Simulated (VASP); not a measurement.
# La3In: the relaxed cell at several levels, part 2 of 3

Aim: relax La3In at several levels and hold each cell against experiment. LASPH is on for some levels and off for others; the table marks which. The start is a cell from a database of measured crystal structures.

VASP 6.6.1, plane waves and PAW; the level of theory is named at each step.

Still holding for the runs below: The k-mesh is coarse for a metal.

So far. Step 2 (Relaxation with PBEsol): It ends with forces that vanish by symmetry and a pressure of 0.00 GPa. The volume lies -6.7 % from that of the database's start, which holds the thermal and zero-point expansion of its experiment. The conventional cell has a = 4.970 Å.

### Step 3. Relaxation with LDA

This step: LDA; plane waves and PAW (La, In_d) (VASP 6.6.1).

LDA, the lowest rung, knows the local density alone.

The input, INCAR:

```
SYSTEM = La3In
PREC = Accurate
ENCUT = 520
EDIFF = 1E-06
NELM = 100
ISMEAR = -1
SIGMA = 0.05
LREAL = .FALSE.
ALGO = Normal
GGA = CA
NBANDS = 29
LORBIT = 11
LWAVE = .FALSE.
LCHARG = .FALSE.
KPAR = 2
IBRION = 2
NSW = 60
ISIF = 3
EDIFFG = -0.01
```

The input, POSCAR:

```
La3In
1.0
    5.0854000000      0.0000000000      0.0000000000
    0.0000000000      5.0854000000      0.0000000000
    0.0000000000      0.0000000000      5.0854000000
La In
3 1
Direct
    0.0000000000      0.5000000000      0.5000000000
    0.5000000000      0.0000000000      0.5000000000
    0.5000000000      0.5000000000      0.0000000000
    0.0000000000      0.0000000000      0.0000000000
```

The input, KPOINTS:

```
Automatic mesh
0
Gamma
4 4 4
0 0 0
```

Potentials, in the order of the species: La and In_d (PBE family, release 64).

Launch:

```
$ mpirun -np 2 vasp_std
```

Output:

```text
[banner, memory and clock lines left out]
running    2 mpi-ranks, on    1 nodes
 distrk:  each k-point on    1 cores,    2 groups
 distr:  one band on    1 cores,    1 groups

 POSCAR found type information on POSCAR LaIn
 POSCAR found :  2 types and       4 ions
 [... a notice as in an earlier step ...]

 LDA part: xc-table for (Slater(with rela. corr.)+CA(PZ))
 , standard interpolation
 POSCAR, INCAR and KPOINTS ok, starting setup
 FFT: planning ... GRIDC
 FFT: planning ... GRID_SOFT
 FFT: planning ... GRID
 WAVECAR not read
 entering main loop
       N       E                     dE             d eps       ncg     rms          rms(c)
DAV:   1     0.578199650254E+03    0.57820E+03   -0.16594E+04   580   0.229E+03
DAV:   2     0.122154345974E+03   -0.45605E+03   -0.44442E+03   876   0.454E+02
DAV:   3    -0.130419958626E+01   -0.12346E+03   -0.12151E+03   836   0.286E+02
DAV:   4    -0.188112595773E+02   -0.17507E+02   -0.16954E+02  1080   0.105E+02
DAV:   5    -0.211495504292E+02   -0.23383E+01   -0.22427E+01  1144   0.357E+01    0.610E+00
DAV:   6    -0.212182834362E+02   -0.68733E-01   -0.47031E+00   992   0.165E+01    0.246E+00
DAV:   7    -0.212430461860E+02   -0.24763E-01   -0.74430E-01  1152   0.687E+00    0.117E+00
DAV:   8    -0.212420298887E+02    0.10163E-02   -0.11280E-01  1152   0.245E+00    0.478E-01
DAV:   9    -0.212427466224E+02   -0.71673E-03   -0.22239E-02  1152   0.110E+00    0.117E-01
DAV:  10    -0.212431772686E+02   -0.43065E-03   -0.43223E-03  1144   0.454E-01    0.449E-02
DAV:  11    -0.212432543247E+02   -0.77056E-04   -0.85186E-04  1128   0.194E-01    0.191E-02
DAV:  12    -0.212432741202E+02   -0.19795E-04   -0.19897E-04   936   0.831E-02    0.972E-03
DAV:  13    -0.212432779127E+02   -0.37925E-05   -0.44451E-05   864   0.458E-02    0.167E-03
DAV:  14    -0.212432787817E+02   -0.86903E-06   -0.93403E-06   760   0.209E-02
   1 F= -.21243279E+02 E0= -.21208498E+02  d E =-.212433E+02
 curvature:   0.00 expect dE= 0.000E+00 dE for cont linesearch  0.000E+00
 trial: gam= 0.00000 g(F)=  0.000E+00 g(S)=  0.428E+00 ort = 0.000E+00 (trialstep = 0.100E+01)
 search vector abs. value=  0.428E+00
 bond charge predicted
       N       E                     dE             d eps       ncg     rms          rms(c)
DAV:   1    -0.268945438720E+02   -0.56513E+01   -0.16182E+02   630   0.121E+02    0.133E+01
DAV:   2    -0.225032451860E+02    0.43913E+01   -0.17929E+01   802   0.596E+01    0.540E+00
DAV:   3    -0.213896970874E+02    0.11135E+01   -0.51118E+00   751   0.210E+01    0.190E+00
DAV:   4    -0.214102469759E+02   -0.20550E-01   -0.60232E-01   987   0.614E+00    0.982E-01
DAV:   5    -0.214152784268E+02   -0.50315E-02   -0.73866E-02  1091   0.225E+00    0.601E-01
DAV:   6    -0.214188847775E+02   -0.36064E-02   -0.19594E-02  1064   0.961E-01    0.184E-01
DAV:   7    -0.214191874923E+02   -0.30271E-03   -0.24886E-03   948   0.432E-01    0.137E-01
DAV:   8    -0.214194106726E+02   -0.22318E-03   -0.73075E-04  1115   0.258E-01    0.313E-02
DAV:   9    -0.214193996476E+02    0.11025E-04   -0.15817E-04  1056   0.100E-01    0.894E-03
DAV:  10    -0.214194026124E+02   -0.29647E-05   -0.29907E-05  1046   0.437E-02    0.822E-03
DAV:  11    -0.214194027296E+02   -0.11719E-06   -0.54958E-06   779   0.225E-02
   2 F= -.21419403E+02 E0= -.21388429E+02  d E =-.176124E+00
 trial-energy change:   -0.176124  1 .order   -0.160759   -0.428181    0.106663
 step:   0.8254(harm=  0.8006)  dis= 0.00000  next Energy=   -21.428632 (dE=-0.185E+00)
 bond charge predicted
       N       E                     dE             d eps       ncg     rms          rms(c)
DAV:   1    -0.215954874260E+02   -0.17608E+00   -0.52190E+00   679   0.233E+01    0.221E+00
DAV:   2    -0.214627923898E+02    0.13270E+00   -0.54355E-01   876   0.112E+01    0.994E-01
DAV:   3    -0.214298995341E+02    0.32893E-01   -0.24731E-01   843   0.482E+00    0.376E-01
DAV:   4    -0.214293009122E+02    0.59862E-03   -0.20250E-02  1011   0.154E+00    0.187E-01
DAV:   5    -0.214291037625E+02    0.19715E-03   -0.22826E-03  1123   0.373E-01    0.112E-01
DAV:   6    -0.214290911277E+02    0.12635E-04   -0.37856E-04  1019   0.166E-01    0.489E-02
DAV:   7    -0.214291133911E+02   -0.22263E-04   -0.17179E-04  1137   0.928E-02    0.161E-02
DAV:   8    -0.214291090658E+02    0.43253E-05   -0.19782E-05   864   0.381E-02    0.545E-03
DAV:   9    -0.214291090952E+02   -0.29427E-07   -0.29816E-06   615   0.154E-02
   3 F= -.21429109E+02 E0= -.21397636E+02  d E =-.185830E+00
 curvature:  -0.39 expect dE=-0.211E-06 dE for cont linesearch -0.211E-06
 trial: gam=-0.00112 g(F)=  0.393E-65 g(S)=  0.535E-06 ort = 0.479E-03 (trialstep = 0.965E+00)
 search vector abs. value=  0.101E-09
 reached required accuracy - stopping structural energy minimisation
```

The job ended after 80 s (2 MPI ranks of AMD EPYC 7R43, shared host; peak memory 0.35 GiB).

From OUTCAR (step 3):

```text
The static configuration has the point symmetry O_h .

 Found     10 irreducible k-points:

   NELECT =      46.0000    total number of electrons

 E-fermi :   8.8939

 k-point     1 :       0.0000    0.0000    0.0000
  band No.  band energies     occupation
    ...
     20       7.9071      2.00000
     21       7.9071      2.00000
     22       7.9071      2.00000
     23       7.9346      2.00000
     24       7.9346      2.00000
     25       9.8207      0.00000
     26       9.8207      0.00000
     27       9.8207      0.00000
     28      10.4653      0.00000
     29      10.9398      0.00000

 k-point     2 :       0.2500    0.0000    0.0000
  band No.  band energies     occupation
    ...
     20       7.3117      2.00000
     21       8.0424      2.00000
     22       8.1106      2.00000
     23       8.1106      2.00000
     24       8.5767      1.99649
     25       9.7214      0.00000
     26       9.7240      0.00000
     27       9.7240      0.00000
     28      10.2538      0.00000
     29      10.6885      0.00000

  Total       -0.0038464     -0.0038464     -0.0038464     -0.0000000     -0.0000000      0.0000000
  in kB       -0.0520222     -0.0520222     -0.0520222     -0.0000000     -0.0000000      0.0000000
  external PRESSURE =      -0.0520222 kB  Pullay stress =       0.0000000 kB

  energy-cutoff  :      520.00
  volume of cell :      118.46
      direct lattice vectors                 reciprocal lattice vectors
     4.911245718  0.000000000  0.000000000     0.203614329  0.000000000  0.000000000
    -0.000000000  4.911245718  0.000000000    -0.000000000  0.203614329  0.000000000
    -0.000000000 -0.000000000  4.911245718    -0.000000000 -0.000000000  0.203614329

 POSITION                                       TOTAL-FORCE (eV/Angst)
 -----------------------------------------------------------------------------------
     -0.00000      2.45562      2.45562        -0.000000     -0.000000      0.000000
      2.45562     -0.00000      2.45562        -0.000000     -0.000000      0.000000
      2.45562      2.45562      0.00000        -0.000000      0.000000      0.000000
      0.00000      0.00000      0.00000         0.000000      0.000000      0.000000
 -----------------------------------------------------------------------------------
    total drift:                                0.000000     -0.000000     -0.000000

  FREE ENERGIE OF THE ION-ELECTRON SYSTEM (eV)
  ---------------------------------------------------
  free  energy   TOTEN  =       -21.4291090952 eV

  energy  without entropy=      -21.3661631039  energy(sigma->0) =      -21.39763610

 total charge
# of ion       s       p       d       f       tot
--------------------------------------------------
    1        2.085   5.525   0.994   0.113   8.717
    2        2.085   5.525   0.994   0.113   8.717
    3        2.085   5.525   0.994   0.113   8.717
    4        0.919   0.785   9.825   0.000  11.528
--------------------------------------------------
tot          7.174  17.359  12.806   0.340  37.678

[... 8 parts as in an earlier step ...]

[... 5 further parts left out ...]
```

CONTCAR:

```
La3In
   1.00000000000000
     4.9112457176538449    0.0000000000000000    0.0000000000000000
    -0.0000000000000000    4.9112457176538449    0.0000000000000000
    -0.0000000000000000   -0.0000000000000000    4.9112457176538449
  La              In
     3     1
Direct
     0.0000000000000000    0.5000000000000000    0.5000000000000000
     0.5000000000000000    0.0000000000000000    0.5000000000000000
     0.5000000000000000    0.5000000000000000    0.0000000000000000
     0.0000000000000000    0.0000000000000000    0.0000000000000000
```

The PAW data sets were made with PBE, though LDA sets exist; this is a small mismatch. After so large a change of volume the plane waves of the start cell no longer fit, so the final stress carries a basis-set error.

The steps of the relaxation:

| step | energy less that of the first step (eV) | largest force (eV/Å) | pressure (GPa) | volume (Å³) |
| --- | --- | --- | --- | --- |
| 1 | 0.0000 | 0.0000 | -4.19 | 131.52 |
| 2 | -0.1761 | 0.0000 | 1.19 | 115.82 |
| 3 | -0.1858 | 0.0000 | -0.01 | 118.46 |

| conventional cell, symmetrised | before | after | change |
| --- | --- | --- | --- |
| a (Å) | 5.085 | 4.911 | -3.4 % |
| b (Å) | 5.085 | 4.911 | -3.4 % |
| c (Å) | 5.085 | 4.911 | -3.4 % |
| volume (Å³/atom) | 32.88 | 29.62 | -9.9 % |

Final coordinates:

```xyz
4
Lattice="4.9112 0.0000 0.0000 0.0000 4.9112 0.0000 0.0000 0.0000 4.9112" Properties=species:S:1:pos:R:3 pbc="T T T"
La    0.0000    2.4556    2.4556
La    2.4556    0.0000    2.4556
La    2.4556    2.4556    0.0000
In    0.0000    0.0000    0.0000
```

This step gave:

```yaml
free_energy_toten: -21.43 eV
energy_at_zero_smearing: -21.40 eV
fermi_energy: 8.894 eV
pressure: -0.005202 GPa
scf_cycles_over_all_ionic_steps: 34
```

It ends at 29.62 Å³/atom, -9.9 % from the start, with -0.01 GPa left. The conventional cell has a = 4.911 Å.

### Step 4. Relaxation with PBE

This step: PBE; plane waves and PAW (La, In_d) (VASP 6.6.1).

PBE, the usual starting point, adds the gradient of the density.

INCAR: that of step 3 with these lines changed.

```diff
@@ -9,3 +9,3 @@
 ALGO = Normal
-GGA = CA
+GGA = PE
 NBANDS = 29
```

POSCAR is that of step 3.

KPOINTS is that of step 3.

Launch:

```
$ mpirun -np 2 vasp_std
```

Output:

```text
[banner, memory and clock lines left out]
running    2 mpi-ranks, on    1 nodes
[...]
LDA part: xc-table for (Slater+PW92), standard interpolation
 POSCAR, INCAR and KPOINTS ok, starting setup
[...]
entering main loop
       N       E                     dE             d eps       ncg     rms          rms(c)
DAV:   1     0.584439995282E+03    0.58444E+03   -0.16616E+04   580   0.229E+03
DAV:   2     0.129635068858E+03   -0.45480E+03   -0.44326E+03   860   0.459E+02
DAV:   3     0.290917187327E+01   -0.12673E+03   -0.12456E+03   836   0.287E+02
DAV:   4    -0.158756020293E+02   -0.18785E+02   -0.18220E+02  1080   0.108E+02
[...]
DAV:  12    -0.184134056737E+02   -0.67703E-05   -0.94839E-05   920   0.640E-02    0.576E-03
DAV:  13    -0.184134082493E+02   -0.25756E-05   -0.20172E-05   800   0.305E-02    0.225E-03
DAV:  14    -0.184134091064E+02   -0.85713E-06   -0.45909E-06   768   0.154E-02
   1 F= -.18413409E+02 E0= -.18379239E+02  d E =-.184134E+02
[...]
N       E                     dE             d eps       ncg     rms          rms(c)
DAV:   1    -0.184254041950E+02   -0.11996E-01   -0.35924E-01   689   0.584E+00    0.580E-01
DAV:   2    -0.184162122354E+02    0.91920E-02   -0.34039E-02   886   0.256E+00    0.263E-01
DAV:   3    -0.184138394623E+02    0.23728E-02   -0.16560E-02   824   0.117E+00    0.105E-01
DAV:   4    -0.184138197158E+02    0.19747E-04   -0.12524E-03   990   0.349E-01    0.534E-02
DAV:   5    -0.184138144975E+02    0.52183E-05   -0.18222E-04  1136   0.109E-01    0.258E-02
DAV:   6    -0.184138243915E+02   -0.98940E-05   -0.23852E-05  1000   0.421E-02    0.825E-03
DAV:   7    -0.184138297169E+02   -0.53253E-05   -0.50885E-06   712   0.168E-02    0.272E-03
DAV:   8    -0.184138295463E+02    0.17059E-06   -0.72549E-07   440   0.166E-02
   2 F= -.18413830E+02 E0= -.18379947E+02  d E =-.420440E-03
 trial-energy change:   -0.000420  1 .order   -0.000413   -0.000978    0.000152
 step:   0.8699(harm=  0.8652)  dis= 0.00000  next Energy=   -18.413839 (dE=-0.430E-03)
 reached required accuracy - stopping structural energy minimisation
```

Run time: 52 s. Hardware: 2 MPI ranks; peak memory 0.45 GiB; 1.7 min of CPU time.

Parts of OUTCAR (step 4):

```text
  Total        0.0256007      0.0256007      0.0256007      0.0000000      0.0000000     -0.0000000
  in kB        0.3137425      0.3137425      0.3137425      0.0000000      0.0000000     -0.0000000
  external PRESSURE =       0.3137425 kB  Pullay stress =       0.0000000 kB

 POSITION                                       TOTAL-FORCE (eV/Angst)
 -----------------------------------------------------------------------------------
      0.00000      2.53766      2.53766        -0.000000      0.000000      0.000000
      2.53766      0.00000      2.53766        -0.000000      0.000000      0.000000
      2.53766      2.53766      0.00000         0.000000     -0.000000      0.000000
      0.00000      0.00000      0.00000        -0.000000     -0.000000      0.000000
 -----------------------------------------------------------------------------------
    total drift:                                0.000000     -0.000000     -0.000000

  FREE ENERGIE OF THE ION-ELECTRON SYSTEM (eV)
  ---------------------------------------------------
  free  energy   TOTEN  =       -18.4138295463 eV

  energy  without entropy=      -18.3460649474  energy(sigma->0) =      -18.37994725

[... 2 parts as in an earlier step ...]

[... 2 further parts left out ...]
[key lines of the parts left out:]
E-fermi :   8.1491
```

The steps of the relaxation:

| step | energy less that of the first step (eV) | largest force (eV/Å) | pressure (GPa) | volume (Å³) |
| --- | --- | --- | --- | --- |
| 1 | 0.0000 | 0.0000 | -0.20 | 131.52 |
| 2 | -0.0004 | 0.0000 | 0.03 | 130.73 |

| conventional cell, symmetrised | before | after | change |
| --- | --- | --- | --- |
| a (Å) | 5.085 | 5.075 | -0.2 % |
| b (Å) | 5.085 | 5.075 | -0.2 % |
| c (Å) | 5.085 | 5.075 | -0.2 % |
| volume (Å³/atom) | 32.88 | 32.68 | -0.6 % |

Final coordinates:

```
La In
1.0
     5.07532    0.00000    0.00000
     0.00000    5.07532    0.00000
     0.00000    0.00000    5.07532
La In
3 1
Cartesian
  0.0000 2.5377 2.5377
  2.5377 0.0000 2.5377
  2.5377 2.5377 0.0000
  0.0000 0.0000 0.0000
```

It ends at 32.68 Å³/atom, -0.6 % from the start, with 0.03 GPa left. The conventional cell has a = 5.075 Å.

### Step 5. Relaxation with r2SCAN

This step: r2SCAN; plane waves and PAW (La, In_d) (VASP 6.6.1).

r2SCAN adds the kinetic-energy density, costs more than a GGA and is run with LASPH.

INCAR: that of step 4 with these lines changed.

```diff
@@ -9,3 +9,4 @@
 ALGO = Normal
-GGA = PE
+METAGGA = R2SCAN
+LASPH = .TRUE.
 NBANDS = 29
```

POSCAR is that of step 4.

KPOINTS is that of step 4.

Launch:

```
$ mpirun -np 2 vasp_std
```

Output:

```text
[banner, memory and clock lines left out]
running    2 mpi-ranks, on    1 nodes
[...]
[... a notice as in an earlier step ...]

 LDA part: xc-table for (None), standard interpolation
 POSCAR, INCAR and KPOINTS ok, starting setup
[...]
entering main loop
       N       E                     dE             d eps       ncg     rms          rms(c)
DAV:   1     0.500781349892E+03    0.50078E+03   -0.16995E+04   580   0.234E+03
DAV:   2     0.132727459034E+02   -0.48751E+03   -0.47593E+03   892   0.486E+02
DAV:   3    -0.108325685418E+03   -0.12160E+03   -0.11924E+03   883   0.303E+02
DAV:   4    -0.123684966374E+03   -0.15359E+02   -0.14886E+02  1088   0.104E+02
[...]
DAV:  12    -0.113308695946E+03   -0.44324E-05   -0.41487E-05  1144   0.537E-02    0.726E-03
DAV:  13    -0.113308696192E+03   -0.24604E-06   -0.11168E-05   888   0.245E-02    0.353E-03
DAV:  14    -0.113308695514E+03    0.67774E-06   -0.12044E-06   592   0.136E-02
   1 F= -.11330870E+03 E0= -.11327592E+03  d E =-.113309E+03
[...]
DAV:   9    -0.113309825652E+03   -0.26233E-05   -0.40716E-06   763   0.158E-02    0.141E-03
DAV:  10    -0.113309826284E+03   -0.63183E-06   -0.43758E-07   440   0.959E-03
   2 F= -.11330983E+03 E0= -.11327757E+03  d E =-.113077E-02
 trial-energy change:   -0.001131  1 .order   -0.001093   -0.002727    0.000541
 step:   0.8436(harm=  0.8344)  dis= 0.00000  next Energy=  -113.309868 (dE=-0.117E-02)
[...]
N       E                     dE             d eps       ncg     rms          rms(c)
DAV:   1    -0.113310487020E+03   -0.66137E-03   -0.23728E-02   670   0.152E+00    0.147E-01
DAV:   2    -0.113310020416E+03    0.46660E-03   -0.21781E-03   915   0.652E-01    0.686E-02
DAV:   3    -0.113309877091E+03    0.14333E-03   -0.88248E-04   827   0.282E-01    0.351E-02
DAV:   4    -0.113309874163E+03    0.29275E-05   -0.51894E-05  1019   0.793E-02    0.186E-02
DAV:   5    -0.113309868816E+03    0.53471E-05   -0.95578E-06   883   0.238E-02    0.611E-03
DAV:   6    -0.113309866414E+03    0.24017E-05   -0.10556E-06   440   0.155E-02    0.141E-03
DAV:   7    -0.113309865853E+03    0.56128E-06   -0.55785E-07   425   0.150E-02
   3 F= -.11330987E+03 E0= -.11327753E+03  d E =-.117034E-02
[...]
reached required accuracy - stopping structural energy minimisation
```

The job ended after 4.5 min (2 MPI ranks; peak memory 0.48 GiB).

Parts of OUTCAR (step 5):

```text
  Total        0.0032662      0.0032662      0.0032662     -0.0000000     -0.0000000      0.0000000
  in kB        0.0401253      0.0401253      0.0401253     -0.0000000     -0.0000000      0.0000000
  external PRESSURE =       0.0401253 kB  Pullay stress =       0.0000000 kB

 POSITION                                       TOTAL-FORCE (eV/Angst)
 -----------------------------------------------------------------------------------
     -0.00000      2.53560      2.53560        -0.000000     -0.000000      0.000000
      2.53560     -0.00000      2.53560         0.000000      0.000000      0.000000
      2.53560      2.53560      0.00000        -0.000000      0.000000      0.000000
      0.00000      0.00000      0.00000        -0.000000     -0.000000      0.000000
 -----------------------------------------------------------------------------------
    total drift:                               -0.000000     -0.000000     -0.000000

  FREE ENERGIE OF THE ION-ELECTRON SYSTEM (eV)
  ---------------------------------------------------
  free  energy   TOTEN  =      -113.3098658532 eV

  energy  without entropy=     -113.2451956137  energy(sigma->0) =     -113.27753073

[... 2 parts as in an earlier step ...]

[... 2 further parts left out ...]
[key lines of the parts left out:]
E-fermi :   8.2717
```

Relaxation path:

| step | energy less that of the first step (eV) | largest force (eV/Å) | pressure (GPa) | volume (Å³) |
| --- | --- | --- | --- | --- |
| 1 | 0.0000 | 0.0000 | -0.33 | 131.52 |
| 2 | -0.0011 | 0.0000 | 0.07 | 130.21 |
| 3 | -0.0012 | 0.0000 | 0.00 | 130.42 |

| conventional cell, symmetrised | before | after | change |
| --- | --- | --- | --- |
| a (Å) | 5.085 | 5.071 | -0.3 % |
| b (Å) | 5.085 | 5.071 | -0.3 % |
| c (Å) | 5.085 | 5.071 | -0.3 % |
| volume (Å³/atom) | 32.88 | 32.60 | -0.8 % |

Final coordinates:

```
La In
1.0
     5.07120    0.00000    0.00000
     0.00000    5.07120    0.00000
     0.00000    0.00000    5.07120
La In
3 1
Direct
  0.00000 0.50000 0.50000
  0.50000 0.00000 0.50000
  0.50000 0.50000 0.00000
  0.00000 0.00000 0.00000
```

It ends at 32.60 Å³/atom, -0.8 % from the start, with 0.00 GPa left. The conventional cell has a = 5.071 Å.

[end of part 2 of 3]

[Lines on the potential files, build, host, timing and source positions are cut from VASP's logs without a mark.]

[Logs are printed without paths, hosts, clocks, repeated set-up lines and the standing remarks that a program may print on its own settings, such as how far it seeks lower states.]

[Hosts, paths, dates, database ids (printed as entryN), source tags and the programs' standing remarks are cut or masked in the printed files.]

[A measured line is paired with the nearest computed mode of its activity, which favours agreement.]

[In band tables of VASP the shares of atoms and orbitals are scaled to a sum of 1 inside the atoms' spheres.]
